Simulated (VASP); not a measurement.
Set up this calculation in VASP 6.6.1, as the native input.

* Task: single point
* Functional: PBEsol
* Dispersion: D4
* Potentials or basis: VASP PAW PBE potentials, release 64 (Mn_pv, Au)
* Cutoff: 500 eV
* k mesh: 8 × 8 × 8
* Occupations: fermi-dirac, width 0.1 eV
* Spin: collinear spin, ferromagnetic start
* Starting moments: [4.0, 0.0] μB
* Dipole correction: no
* Further INCAR settings: ALGO = Normal; EDIFF = 1e-06; NBANDS = 23

The structure of MnAu lies in POSCAR:

```
MnAu
1.0
    3.2077580000      0.0000000000      0.0000000000
    0.0000000000      3.2077580000      0.0000000000
    0.0000000000      0.0000000000      3.2077580000
Mn Au
1 1
Direct
    0.5000000000      0.5000000000      0.5000000000
    0.0000000000      0.0000000000      0.0000000000
```

One way to write it, as run:

INCAR

```
PREC = Accurate
ENCUT = 500
EDIFF = 1E-6
ISMEAR = -1
SIGMA = 0.1
LREAL = False
LASPH = True
NELM = 200
ALGO = Normal
ISIF = 2
LWAVE = False
LCHARG = False
ISPIN = 2
MAGMOM = 4 0
LORBIT = 11
LMAXMIX = 4
GGA = PS
IVDW = 13
NBANDS = 23
GGA_COMPAT = False
```

KPOINTS

```
Automatic mesh
0
Gamma
  8 8 8
```

Potentials or basis: VASP PAW PBE potentials, release 64 (Mn_pv, Au).

The run is started by

```console
$ cat potpaw_PBE.64/Mn_pv/POTCAR potpaw_PBE.64/Au/POTCAR > POTCAR
$ mpirun -np 1 vasp_std > vasp.out
```

It gave:

- Pressure: -8.4 GPa
- Net moment: 4.07 μB per cell
- Site moments: Mn +3.86; Au +0.05 μB
- Valence electrons inside the program's atomic spheres: Mn 11.41; Au 9.72
- Dispersion energy per atom: -0.266 eV

Caveat: the cell stands under tension; the PAW data sets were made with another functional, which shifts forces and pressure a little.

It took 21 s on 1 thread of Intel(R) Xeon(R) Platinum 8488C (Sapphire Rapids), on a shared host, peak memory 0.17 GiB.
